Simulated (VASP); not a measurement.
A run of VASP 6.6.1 is set up as follows.

The input INCAR:

```
AGGAC = 1.0 ; AGGAX = 1.0
ALDAC = 0.0 ; ALDAX = 1.0
ALGO = Normal ; EDIFF = 1E-7
EDIFFG = -0.01 ; ENCUT = 600
GGA = B5 ; IBRION = 2
ISIF = 3 ; ISMEAR = -1
ISPIN = 2 ; IVDW = 11
LASPH = True ; LCHARG = False
LMAXMIX = 4 ; LORBIT = 11
LREAL = False ; LWAVE = False
MAGMOM = 0 0 2 0 0 0 0 ; NELM = 100
NSW = 60 ; PREC = Accurate
SIGMA = 0.05 ; VDW_S6 = 1.0
VDW_S8 = 1.682 ; VDW_SR = 1.094
VDW_SR8 = 1.0
```

File KPOINTS:

```
k-points
0
Gamma
  5 5 5
```

Contents of POSCAR:

```
Ga2CoS4
1.0
   -2.6459940000      2.6459940000      5.2568550000
    2.6459940000     -2.6459940000      5.2568550000
    2.6459940000      2.6459940000     -5.2568550000
Ga Co S
2 1 4
Direct
    0.2500000000      0.7500000000      0.5000000000
    0.5000000000      0.5000000000      0.0000000000
    0.0000000000      0.0000000000      0.0000000000
    0.6328080000      0.1251310000      0.0114710000
    0.3786630000      0.3671920000      0.4923230000
    0.8748690000      0.8863400000      0.5076770000
    0.1136600000      0.6213370000      0.9885290000
```

Potentials or basis: VASP PAW PBE potentials, release 64 (Ga_d, Co, S).

Command:

```sh
$ cat potpaw_PBE.64/Ga_d/POTCAR potpaw_PBE.64/Co/POTCAR potpaw_PBE.64/S/POTCAR > POTCAR
$ mpirun -np 1 vasp_std > vasp.out
```

Task: Estimate the dispersion energy per atom.

Result: -0.453 eV.

Task: Estimate the site moments.

Result: Ga +0.01, +0.02; Co +2.20; S +0.10 μB.

Forces on the atoms (eV/Å):
```
Ga   0.000  0.000  0.000
Ga   0.000  0.000  0.000
Co   0.000  0.000  0.000
S    0.001  0.002 -0.007
S   -0.002  0.001  0.007
S    0.002 -0.001  0.007
S   -0.001 -0.002 -0.007
```

Caveat: the PAW data sets were made with another functional, which shifts forces and pressure a little; a cell with one magnetic atom can't hold antiferromagnetic order, which such compounds often take.

Run time: the BLYP+D3 cell relaxation behind this (7 atoms in its input) took 28 min (wall time) on one MPI rank of Intel Xeon 6975P-C (Granite Rapids). The host was shared, so the time is rough.
